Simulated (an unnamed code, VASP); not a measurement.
Given: the input of a run of the unnamed code on CdClO.

Contents of input.yaml:

```yaml
crystal:
  lattice:
    - [3.8117738983, 0.0, 0.0]
    - [-1.9058869491, 3.3010930294, 0.0]
    - [0.0, 0.0, 9.562561]
  atoms:
    - { symbol: Cd, position: [0.6666666667, 0.3333333333, 0.019061] }
    - { symbol: Cd, position: [0.3333333333, 0.6666666667, 0.519061] }
    - { symbol: Cl, position: [0.6666666667, 0.3333333333, 0.338719] }
    - { symbol: Cl, position: [0.3333333333, 0.6666666667, 0.838719] }
    - { symbol: O, position: [0.0, 0.0, 0.079221] }
    - { symbol: O, position: [0.0, 0.0, 0.579221] }
hamiltonian:
  xc: pbe
  pseudopotentials: { kind: paw }
kpoints:
  mp_grid: { grid: [8, 8, 3] }
scf:
  occupations: { method: fermi_dirac, width: 0.05 }
output:
  forces: true
  stress: true
  eigenvalues: true
```

Potentials or basis: unnamed-code PAW.

Launch:

```sh
$ dft run input.yaml --threads 2 --pin off --max-ram 5120MiB --backend cpu --events-out ev --progress --plain --runs-dir out
```

Translate it to VASP 6.6.1. Potentials there: VASP PAW PBE potentials, release 64 (Cd, Cl, O).

As run (the cutoff follows the program's own potentials):

INCAR

```
PREC = Accurate ; ENCUT = 520
EDIFF = 1E-7 ; ISMEAR = -1
SIGMA = 0.05 ; LREAL = F
LASPH = T ; NELM = 60
ALGO = Normal ; ISIF = 2
LWAVE = F ; LCHARG = F
GGA = PE ; NBANDS = 34
```

KPOINTS

```
Automatic mesh
0
Gamma
  8 8 3
```

POSCAR

```
CdClO
1.0
    3.8117738983      0.0000000000      0.0000000000
   -1.9058869491      3.3010930294      0.0000000000
    0.0000000000      0.0000000000      9.5625610000
Cd Cl O
2 2 2
Direct
    0.6666666667      0.3333333333      0.0190610000
    0.3333333333      0.6666666667      0.5190610000
    0.6666666667      0.3333333333      0.3387190000
    0.3333333333      0.6666666667      0.8387190000
    0.0000000000      0.0000000000      0.0792210000
    0.0000000000      0.0000000000      0.5792210000
```

Potentials or basis: VASP PAW PBE potentials, release 64 (Cd, Cl, O).

The run is started by

```bash
$ cat potpaw_PBE.64/Cd/POTCAR potpaw_PBE.64/Cl/POTCAR potpaw_PBE.64/O/POTCAR > POTCAR
$ mpirun -np 1 vasp_std > vasp.out
```

Both were run:

|  | VASP | unnamed code | unnamed code less VASP |
| --- | --- | --- | --- |
| gap on the k mesh at the Fermi level (eV) | none | none | - |
| pressure (GPa) | -2.1 | -2.5 | -0.44 |
| largest component of the traceless stress (GPa) | 1.50 | 1.77 | +0.263 |
| rms of the force components (eV/Å) | 0.051 | 0.059 | +0.0082 |

Atom by atom the forces differ by 0.018 eV/Å (rms over components). A gap of «none» marks a metal or a gap that the smearing closes. The two sets of potentials don't hold the same shells in valence.

Time and hardware:

- unnamed code: 4 s of wall time on 2 threads of an Arm Neoverse V2, started by `dft run input.yaml --threads 2 --pin off --max-ram 5120MiB --backend cpu --events-out ev --progress --plain --runs-dir out`.

Each run was timed once on a host shared with other jobs, which can slow it. A time includes anything else that the run computed. The unnamed code was a development build. These times show the scale of the cost.
